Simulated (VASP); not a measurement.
# NiIr3 (I4/mmm) in VASP: further runs, part 2 of 2

VASP 6.6.1. The steps go on from the part before.

### Step 3. Single point, PBEsol, collinear spin, ferromagnetic start (12.91 Å³/atom)

This run uses another cell than the first one, of 12.91 Å³/atom.

Contents of INCAR:

```
PREC = Accurate
ENCUT = 520
EDIFF = 1E-7
ISMEAR = -1
SIGMA = 0.05
LREAL = False
LASPH = True
NELM = 150
ALGO = Normal
ISIF = 2
LWAVE = False
LCHARG = False
ISPIN = 2
MAGMOM = 0.6 0.6 0.6 1
LORBIT = 11
LMAXMIX = 4
GGA = PS
NBANDS = 30
```

Contents of KPOINTS:

```
regular mesh
0
Gamma
  10 10 10
```

Contents of POSCAR:

```
NiIr3
1.0
   -1.8555287885      1.8555287885      3.7500066911
    1.8555287885     -1.8555287885      3.7500066911
    1.8555287885      1.8555287885     -3.7500066911
Ir Ni
3 1
Direct
    0.5000000000      0.5000000000      0.0000000000
    0.2500000000      0.7500000000      0.5000000000
    0.7500000000      0.2500000000      0.5000000000
    0.0000000000      0.0000000000      0.0000000000
```

Potentials or basis: VASP PAW PBE potentials, release 64 (Ir, Ni).

Command:

```
$ cat potpaw_PBE.64/Ir/POTCAR potpaw_PBE.64/Ni/POTCAR > POTCAR
$ mpirun -np 1 vasp_std > vasp.out
```

OUTCAR:

```text
PREC = Accurate
   ENCUT = 520
   EDIFF = 1E-7
   ISMEAR = -1
   LREAL = False
   LASPH = True
   NELM = 150
   ISIF = 2
   ISPIN = 2
   LORBIT = 11
   GGA = PS

 ion  position               nearest neighbor table
   1  0.500  0.500  0.000-   4 2.62   4 2.62   4 2.62   4 2.62   3 2.64   2 2.64   3 2.64   3 2.64
                             2 2.64   2 2.64   3 2.64   2 2.64
   2  0.250  0.750  0.500-   3 2.62   3 2.62   3 2.62   3 2.62   4 2.64   1 2.64   4 2.64   1 2.64
                             4 2.64   4 2.64   1 2.64   1 2.64
   3  0.750  0.250  0.500-   2 2.62   2 2.62   2 2.62   2 2.62   4 2.64   1 2.64   4 2.64   4 2.64
                             1 2.64   1 2.64   4 2.64   1 2.64
   4  0.000  0.000  0.000-   1 2.62   1 2.62   1 2.62   1 2.62   3 2.64   2 2.64   3 2.64   2 2.64
                             3 2.64   3 2.64   2 2.64   2 2.64

  LATTYP: Found a body centered tetragonal cell.
 ALAT       =     3.7110575770
 C/A-ratio  =     2.0209908433

  Lattice vectors:

[... 1798 lines left out ...]

  FORCE on cell =-STRESS in cart. coord.  units (eV):
  Direction    XX          YY          ZZ          XY          YZ          ZX
  --------------------------------------------------------------------------------------
  -------------------------------------------------------------------------------------
  Total        3.2203188      3.2203188      3.1282774      0.0000000      0.0000000      0.0000000
  in kB       99.9038038     99.9038038     97.0484057      0.0000000      0.0000000      0.0000000
  external PRESSURE =      98.9520044 kB  Pullay stress =       0.0000000 kB

 VOLUME and BASIS-vectors are now :
 -----------------------------------------------------------------------------
  energy-cutoff  :      520.00
  volume of cell :       51.64
      direct lattice vectors                 reciprocal lattice vectors
    -1.855528789  1.855528789  3.750006691     0.000000000  0.269464965  0.133333095
     1.855528789 -1.855528789  3.750006691     0.269464965  0.000000000  0.133333095
     1.855528789  1.855528789 -3.750006691     0.269464965  0.269464965  0.000000000

 POSITION                                       TOTAL-FORCE (eV/Angst)
 -----------------------------------------------------------------------------------
      0.00000      0.00000      3.75001         0.000000      0.000000     -0.000000
      1.85553      0.00000      1.87500        -0.000000      0.000000      0.000000
      0.00000      1.85553      1.87500         0.000000     -0.000000     -0.000000
      0.00000      0.00000      0.00000         0.000000      0.000000     -0.000000
 -----------------------------------------------------------------------------------
    total drift:                               -0.000000      0.000000      0.000000

  FREE ENERGIE OF THE ION-ELECTRON SYSTEM (eV)
  ---------------------------------------------------
  free  energy   TOTEN  =       -35.5287168074 eV

  energy  without entropy=      -35.4881978047  energy(sigma->0) =      -35.50845731

 total charge

# of ion       s       p       d       tot
------------------------------------------
    1        0.704   0.795   6.982   8.481
    2        0.716   0.763   7.054   8.533
    3        0.716   0.763   7.054   8.533
    4        0.472   0.572   8.369   9.414
--------------------------------------------------
tot          2.608   2.894  29.459  34.961

 magnetization (x)

# of ion       s       p       d       tot
------------------------------------------
    1       -0.000  -0.000   0.000   0.000
    2       -0.000  -0.000   0.000   0.000
    3       -0.000  -0.000   0.000   0.000
    4       -0.000  -0.000   0.000   0.000
--------------------------------------------------
tot         -0.000  -0.000   0.000   0.000
```

OSZICAR:

```text
N       E                     dE             d eps       ncg     rms          rms(c)
DAV:   1     0.342961079746E+03    0.34296E+03   -0.15904E+04 12328   0.137E+03
DAV:   2    -0.179843519270E+02   -0.36095E+03   -0.33540E+03 12264   0.379E+02
[... 12 lines left out ...]
DAV:  15    -0.355287157101E+02    0.56494E-04   -0.16338E-04 19168   0.209E-01    0.174E-02
DAV:  16    -0.355287169987E+02   -0.12886E-05   -0.19843E-05 15628   0.397E-02    0.125E-02
DAV:  17    -0.355287163834E+02    0.61527E-06   -0.33034E-06 14042   0.347E-02    0.426E-03
DAV:  18    -0.355287166557E+02   -0.27226E-06   -0.46539E-07 11936   0.105E-02    0.171E-03
DAV:  19    -0.355287167835E+02   -0.12783E-06   -0.54435E-08  7638   0.332E-03    0.186E-03
DAV:  20    -0.355287168074E+02   -0.23849E-07   -0.32639E-08  7248   0.271E-03
   1 F= -.35528717E+02 E0= -.35508457E+02  d E =-.405190E-01  mag=     0.0001
```

stdout:

```text
POSCAR found type information on POSCAR IrNi
 POSCAR found :  2 types and       4 ions
 scaLAPACK will be used
 -----------------------------------------------------------------------------
|                                                                             |
|                                                                             |
|     You enforced a specific xc type in the INCAR file but a different       |
|     I HOPE YOU KNOW WHAT YOU ARE DOING!                                     |
|                                                                             |
 -----------------------------------------------------------------------------

 LDA part: xc-table for (Slater+PW92), standard interpolation
 POSCAR, INCAR and KPOINTS ok, starting setup
 FFT: planning ... GRIDC
 FFT: planning ... GRID_SOFT
 FFT: planning ... GRID
 WAVECAR not read
 entering main loop
```

Run time: 6.2 min. Hardware: 1 thread of AMD EPYC 9R45 (Zen 5), shared host; peak memory 0.38 GiB.

Results:

| Quantity | Value |
| --- | --- |
| Free energy | -35.5287 eV |
| Pressure | 9.9 GPa |
| Net moment | 0.00 μB per cell |
| Valence electrons inside the program's atomic spheres | Ir 8.48, 8.53 (each value once); Ni 9.41 |

Caveat: the cell stands under pressure; the moments typed at the start vanished in this run; the PAW data sets were made with another functional, which shifts forces and pressure a little.
